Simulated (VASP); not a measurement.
# Na3Ca (P1) in VASP: a series of runs

Runs on Na3Ca. Level: r2SCAN. Tasks: single point.

Program: VASP 6.6.1. These are calculated values, not measurements. Logs are shortened: lines on timing, memory, paths and dates and some standing lists are left out, and cuts for length are marked.

**1. The cell of the first run**

The typed cell holds 4 atoms: a = 5.356 Å, b = 5.609 Å, c = 5.328 Å, α = 88.73°, β = 87.14°, γ = 89.57°.

**2. Single point, r2SCAN**

File POSCAR:

```
Na3Ca
1.0
    5.3547200000      0.0199500000      0.1330200000
    0.0199500000      5.6084000000      0.0602800000
    0.1330200000      0.0602800000      5.3263400000
Na Ca
3 1
Direct
    0.9983245586      0.5018320455      0.4956238364
    0.4977600000      0.0006400000      0.4969700000
    0.4969600000      0.5016700000      0.0009800000
    0.9970800000      0.9998100000      0.9978100000
```

File INCAR.step1:

```
PREC = Accurate
ENCUT = 550
ISMEAR = 0
SIGMA = 0.1
LREAL = F
LASPH = T
NELM = 120
NBANDS = 24
GGA = PE
ALGO = Normal
EDIFF = 1E-5
LWAVE = T
LCHARG = F
GGA_COMPAT = F
```

File INCAR.step2:

```
PREC = Accurate
ENCUT = 550
EDIFF = 1E-6
ISMEAR = 0
SIGMA = 0.1
LREAL = F
LASPH = T
NELM = 120
ALGO = Normal
ISIF = 2
LWAVE = F
LCHARG = F
METAGGA = R2SCAN
LMIXTAU = T
NBANDS = 24
ISTART = 1
GGA_COMPAT = F
```

File KPOINTS:

```
Automatic mesh
0
Gamma
  3 3 3
```

Potentials or basis: VASP PAW PBE potentials, release 64 (Na_pv, Ca_sv).

Command:

```
cat potpaw_PBE.64/Na_pv/POTCAR potpaw_PBE.64/Ca_sv/POTCAR > POTCAR
cp INCAR.step1 INCAR
mpirun -np 1 vasp_std > vasp.out
cp INCAR.step2 INCAR
mpirun -np 1 vasp_std > vasp.out
```

OUTCAR:

```text
PREC = Accurate
   ENCUT = 550
   EDIFF = 1E-6
   ISMEAR = 0
   LREAL = F
   LASPH = T
   NELM = 120
   ISIF = 2
   METAGGA = R2SCAN
   ISTART = 1

 ion  position               nearest neighbor table
   1  0.998  0.502  0.496-
   2  0.498  0.001  0.497-
   3  0.497  0.502  0.001-
   4  0.997  1.000  0.998-

  LATTYP: Found a triclinic cell.
 ALAT       =     5.3283417490
 B/A-ratio  =     1.3821690469
 C/A-ratio  =     1.8114500591
 COS(alpha) =     0.0019016155
 COS(beta)  =     0.5925616366
 COS(gamma) =     0.6872634028

  Lattice vectors:

 A1 = (  -0.1330200000,  -0.0602800000,  -5.3263400000)
 A2 = (   5.2217000000,  -0.0403300000,  -5.1933200000)
 A3 = (  -5.5076900000,  -5.6886300000,  -5.5196400000)

Analysis of symmetry for initial positions (statically):
=====================================================================
 Subroutine PRICEL returns:
 Original cell was already a primitive cell.

 Routine SETGRP: Setting up the symmetry group for a
 triclinic supercell.

 Subroutine GETGRP returns: Found  1 space group operations
 (whereof  1 operations were pure point group operations)
 out of a pool of  2 trial point group operations.

The static configuration has the point symmetry C_1 .

Analysis of symmetry for dynamics (positions and initial velocities):
=====================================================================
 Subroutine PRICEL returns:
 Original cell was already a primitive cell.

 Routine SETGRP: Setting up the symmetry group for a
 triclinic supercell.

 Subroutine GETGRP returns: Found  1 space group operations
 (whereof  1 operations were pure point group operations)
 out of a pool of  2 trial point group operations.

The dynamic configuration has the point symmetry C_1 .

 Subroutine INISYM returns: Found  1 space group operations
 (whereof  1 operations are pure point group operations),
 and found     1 'primitive' translations

----------------------------------------------------------------------------------------

                                     Primitive cell

  volume of cell :     159.8370

  direct lattice vectors                    reciprocal lattice vectors
     5.354720000  0.019950000  0.133020000     0.186869178 -0.000614639 -0.004659914
     0.019950000  5.608400000  0.060280000    -0.000614639  0.178327686 -0.002002845
     0.133020000  0.060280000  5.326340000    -0.004659914 -0.002002845  0.187885226

  length of vectors
     5.356409114  5.608759421  5.328341749     0.186928281  0.178339992  0.187953676

  position of ions in fractional coordinates (direct lattice)
     0.998324559  0.501832046  0.495623836
     0.497760000  0.000640000  0.496970000
     0.496960000  0.501670000  0.000980000
     0.997080000  0.999810000  0.997810000

  ion indices of the primitive-cell ions
   primitive index   ion index
                 1           1
                 2           2
                 3           3
                 4           4

----------------------------------------------------------------------------------------

 KPOINTS: Automatic mesh

Automatic generation of k-mesh.
 Grid dimensions read from file:
 generate k-points for:    3    3    3

 Generating k-lattice:

  Cartesian coordinates                     Fractional coordinates (reciprocal lattice)
     0.062289726 -0.000204880 -0.001553305     0.333333333 -0.000000000  0.000000000
    -0.000204880  0.059442562 -0.000667615    -0.000000000  0.333333333 -0.000000000
    -0.001553305 -0.000667615  0.062628409     0.000000000  0.000000000  0.333333333

  Length of vectors
     0.062309427  0.059446664  0.062651225

  Shift w.r.t. Gamma in fractional coordinates (k-lattice)
     0.000000000  0.000000000  0.000000000

 Subroutine IBZKPT returns following result:
 ===========================================

 Found     14 irreducible k-points:

 Following reciprocal coordinates:
            Coordinates               Weight
  0.000000  0.000000  0.000000      1.000000
  0.333333  0.000000 -0.000000      2.000000
  0.000000  0.333333  0.000000      2.000000
  0.333333  0.333333 -0.000000      2.000000
 -0.333333  0.333333  0.000000      2.000000
  0.000000  0.000000  0.333333      2.000000
  0.333333 -0.000000  0.333333      2.000000
 -0.333333  0.000000  0.333333      2.000000
  0.000000  0.333333  0.333333      2.000000
  0.333333  0.333333  0.333333      2.000000
 -0.333333  0.333333  0.333333      2.000000
 -0.000000 -0.333333  0.333333      2.000000
  0.333333 -0.333333  0.333333      2.000000
 -0.333333 -0.333333  0.333333      2.000000
   k-points           NKPTS =     14   k-points in BZ     NKDIM =     14   number of bands    NBANDS=     24
   number of dos      NEDOS =    301   number of ions     NIONS =      4
   total plane-waves  NPLWV =  84672
   dimension x,y,z NGX =    42 NGY =   48 NGZ =   42
   dimension x,y,z NGXF=    84 NGYF=   96 NGZF=   84
   ions per type =               3   1
   NGX,Y,Z   is equivalent  to a cutoff of  13.04, 14.23, 13.10 a.u.
   NGXF,Y,Z  is equivalent  to a cutoff of  26.07, 28.45, 26.21 a.u.
 SYSTEM =  unknown system
   PREC   = accura    normal or accurate (medium, high low for compatibility)
   ISTART =      1    job   : 0-new  1-cont  2-samecut
   ICHARG =      0    charge: 1-file 2-atom 10-const
   ISPIN  =      1    spin polarized calculation?
   LNONCOLLINEAR =      F non collinear calculations
   LSORBIT =      F    spin-orbit coupling
   LASPH  =      T    aspherical Exc in radial PAW
   ENCUT  =  550.0 eV  40.42 Ry    6.36 a.u.  10.24 10.73 10.19*2*pi/ulx,y,z
   NELM   =    120;   NELMIN=  2; NELMDL=  0     # of ELM steps
   EDIFF  = 0.1E-05   stopping-criterion for ELM
   LREAL  =      F    real-space projection
   EDIFFG = 0.1E-04   stopping-criterion for IOM
   NSW    =      0    number of steps for IOM
   IBRION =     -1    ionic relax: 0-MD 1-quasi-New 2-CG
   NFREE  =      0    steps in history (QN), initial steepest desc. (CG)
   ISIF   =      2    stress and relaxation
   ISYM   =      2    0-nonsym 1-usesym 2-fastsym
   POTIM  = 0.5000    time-step for ionic-motion
   TEBEG  =    0.0;   TEEND  =   0.0 temperature during run
   PSTRESS=    0.0 pullay stress
   NELECT =      31.0000    total number of electrons
   NUPDOWN=      -1.0000    fix difference up-down
   EMIN   =  10.00;   EMAX   =-10.00  energy-range for DOS
   EFERMI =   0.00;   METHOD = LEGACY
   ISMEAR =     0;   SIGMA  =   0.10  broadening in eV -4-tet -1-fermi 0-gaus
   EFERMI_NEDOS =   21; number of points for ismear=-14 and -15
   IALGO  =     38    algorithm
   IMIX   =      4    mixing-type and parameters
     AMIX     =   0.40;   BMIX     =  1.00
     AMIX_MAG =   1.60;   BMIX_MAG =  1.00
  volume/ion in A,a.u.               =      39.96       269.66
  Fermi-wavevector in a.u.,A,eV,Ry     =   0.947624  1.790751 12.217925  0.897992
  Thomas-Fermi vector in A             =   2.075736
   LORBIT       =      0    0 simple, 1 ext, 2 COOP (PROOUT), +10 PAW based schemes
   METAGGA = R2SCAN    functional components
   LHFCALC =     F    Hartree Fock is set to
   AEXX    =    0.0000 exact exchange contribution
   IVDW    =     0    specifies the selected vdW correction
   LEPSILON=     F    determine dielectric tensor
   LRPA    =     F    only Hartree local field effects (RPA)
 non-spin polarized calculation
 Gauss-broadening in eV      SIGMA  =   0.10
  energy-cutoff  :      550.00
  volume of cell :      159.84
 maximum number of plane-waves:      4694
 NGX is ok and might be reduce to    42
   NGX = 21   NGY = 21   NGZ = 21

 number of electron      30.9999995 magnetization

 Free energy of the ion-electron system (eV)
  ---------------------------------------------------
  ext. energy  EPLUGINS =         0.00000000
  ---------------------------------------------------
  free energy    TOTEN  =       -17.35722709 eV

  energy without entropy =      -17.33446164  energy(sigma->0) =      -17.34584436

 E-fermi :   0.4963     XC(G=0):  -7.1919

 val. band max:        0.4531541382   @ k =  -0.3333  -0.3333   0.3333
 cond. band min:       0.5021221559   @ k =  -0.3333   0.3333   0.3333
 fundamental gap:      0.0489680178
 Fermi energy:         0.4962986256

 k-point     1 :       0.0000    0.0000    0.0000
  band No.  band energies     occupation
      1     -44.0997      2.00000
      2     -25.0977      2.00000
      3     -25.0898      2.00000
      4     -25.0852      2.00000
      5     -25.0764      2.00000
      6     -25.0754      2.00000
[... 16 lines left out ...]
     23       3.1245      0.00000
     24       5.6851      0.00000

 k-point     2 :       0.3333    0.0000   -0.0000
  band No.  band energies     occupation
      1     -44.0996      2.00000
      2     -25.0934      2.00000
      3     -25.0872      2.00000
      4     -25.0832      2.00000
      5     -25.0792      2.00000
      6     -25.0778      2.00000
[... 16 lines left out ...]
     23       3.9867      0.00000
     24       5.5720      0.00000

 k-point     3 :       0.0000    0.3333    0.0000
  band No.  band energies     occupation
      1     -44.0996      2.00000
      2     -25.0971      2.00000
      3     -25.0884      2.00000
      4     -25.0826      2.00000
      5     -25.0763      2.00000
      6     -25.0749      2.00000
[... 16 lines left out ...]
     23       4.0199      0.00000
     24       5.6427      0.00000
[... 244 lines left out ...]
 k-point    13 :       0.3333   -0.3333    0.3333
  band No.  band energies     occupation
      1     -44.0996      2.00000
      2     -25.0995      2.00000
      3     -25.0866      2.00000
      4     -25.0828      2.00000
      5     -25.0793      2.00000
      6     -25.0785      2.00000
[... 16 lines left out ...]
     23       3.3391      0.00000
     24       4.8408      0.00000

 k-point    14 :      -0.3333   -0.3333    0.3333
  band No.  band energies     occupation
      1     -44.0996      2.00000
      2     -25.0961      2.00000
      3     -25.0876      2.00000
      4     -25.0833      2.00000
      5     -25.0805      2.00000
      6     -25.0786      2.00000
[... 16 lines left out ...]
     23       3.3737      0.00000
     24       4.7780      0.00000

------------------------ aborting loop because EDIFF is reached ----------------------------------------

  FORCE on cell =-STRESS in cart. coord.  units (eV):
  Direction    XX          YY          ZZ          XY          YZ          ZX
  --------------------------------------------------------------------------------------
  -------------------------------------------------------------------------------------
  Total       -0.1623380     -0.2039886     -0.1787716      0.0105094      0.0236933      0.0012523
  in kB       -1.6272472     -2.0447450     -1.7919741      0.1053440      0.2374969      0.0125526
  external PRESSURE =      -1.8213221 kB  Pullay stress =       0.0000000 kB

 VOLUME and BASIS-vectors are now :
 -----------------------------------------------------------------------------
  energy-cutoff  :      550.00
  volume of cell :      159.84
      direct lattice vectors                 reciprocal lattice vectors
     5.354720000  0.019950000  0.133020000     0.186869178 -0.000614639 -0.004659914
     0.019950000  5.608400000  0.060280000    -0.000614639  0.178327686 -0.002002845
     0.133020000  0.060280000  5.326340000    -0.004659914 -0.002002845  0.187885226

 POSITION                                       TOTAL-FORCE (eV/Angst)
 -----------------------------------------------------------------------------------
      5.42169      2.86427      2.80291        -0.013339     -0.011060      0.021567
      2.73149      0.04348      2.71328        -0.009103      0.009223     -0.004960
      2.67122      2.82354      0.10157         0.008103     -0.009152     -0.009571
      5.49176      5.68737      5.50758         0.014339      0.010989     -0.007036
 -----------------------------------------------------------------------------------
    total drift:                               -0.044818      0.022846     -0.023915

  FREE ENERGIE OF THE ION-ELECTRON SYSTEM (eV)
  ---------------------------------------------------
  free  energy   TOTEN  =       -17.3572270887 eV

  energy  without entropy=      -17.3344616370  energy(sigma->0) =      -17.34584436
```

It took 6.3 min on 1 thread of Oxide Virtual Turin-like, shared host; peak memory 0.29 GiB.

What came out:

* Free energy: -17.3572 eV
* Pressure: -0.2 GPa
* Largest force: 0.028 eV/Å
* Band gap on the k mesh: zero (an odd number of electrons rules out a gap without spin polarisation)

Forces on the atoms (eV/Å):
```
Na  -0.013 -0.011  0.022
Na  -0.009  0.009 -0.005
Na   0.008 -0.009 -0.010
Ca   0.014  0.011 -0.007
```

Caveat: the k points lie up to 0.39 Å⁻¹ apart, too coarse for converged energies and pressures of a metal; the PAW data sets were made with another functional, which shifts forces and pressure a little.

**3. Single point, r2SCAN**

This run uses another cell than the first one, of 40.16 Å³/atom.

File POSCAR:

```
Na3Ca
1.0
    5.3636297003      0.0199831947      0.1332413315
    0.0199831947      5.6177317976      0.0603802997
    0.1332413315      0.0603802997      5.3352024789
Na Ca
3 1
Direct
    0.9982500000      0.5018000000      0.4986300000
    0.4977600000      0.0006400000      0.4969700000
    0.4969600000      0.5016700000      0.0009800000
    0.9970800000      0.9998100000      0.9978100000
```

File INCAR.step1:

```
  ALGO = Normal
  EDIFF = 1E-5
  ENCUT = 550
  GGA = PE
  GGA_COMPAT = False
  ISMEAR = 0
  LASPH = True
  LCHARG = False
  LREAL = False
  LWAVE = True
  NBANDS = 24
  NELM = 120
  PREC = Accurate
  SIGMA = 0.1
```

File INCAR.step2:

```
  ALGO = Normal
  EDIFF = 1E-6
  ENCUT = 550
  GGA_COMPAT = False
  ISIF = 2
  ISMEAR = 0
  ISTART = 1
  LASPH = True
  LCHARG = False
  LMIXTAU = True
  LREAL = False
  LWAVE = False
  METAGGA = R2SCAN
  NBANDS = 24
  NELM = 120
  PREC = Accurate
  SIGMA = 0.1
```

File KPOINTS:

```
k-points
0
Gamma
  3 3 3
```

Potentials or basis: VASP PAW PBE potentials, release 64 (Na_pv, Ca_sv).

Command:

```
cat potpaw_PBE.64/Na_pv/POTCAR potpaw_PBE.64/Ca_sv/POTCAR > POTCAR
cp INCAR.step1 INCAR
mpirun -np 1 vasp_std > vasp.out
cp INCAR.step2 INCAR
mpirun -np 1 vasp_std > vasp.out
```

Run time: 7.4 min. Hardware: 1 thread of Oxide Virtual Turin-like, shared host; peak memory 0.28 GiB.

Results (log left out):

- Free energy: -17.3561 eV
- Pressure: -0.2 GPa
- Largest force: 0.018 eV/Å
- Band gap on the k mesh: zero (an odd number of electrons rules out a gap without spin polarisation)

Forces in eV/Å, atoms in the order of the input:
```
Na  -0.015 -0.007 -0.005
Na  -0.006  0.006 -0.003
Na   0.007 -0.009  0.002
Ca   0.014  0.010  0.006
```

Levels at points of the mesh, in eV from the Fermi level:
| k point | band 13 | band 14 | band 15 | band 16 | band 17 | band 18 |
| --- | --- | --- | --- | --- | --- | --- |
| (0.00, 0.00, 0.00) | -24.66 | -3.49 | 0.79 | 0.89 | 1.35 | 1.84 |

Caveat: the k points lie up to 0.39 Å⁻¹ apart, too coarse for converged energies and pressures of a metal; the PAW data sets were made with another functional, which shifts forces and pressure a little.

The gap in the log of VASP goes by the Fermi energy; the results here count the filled bands.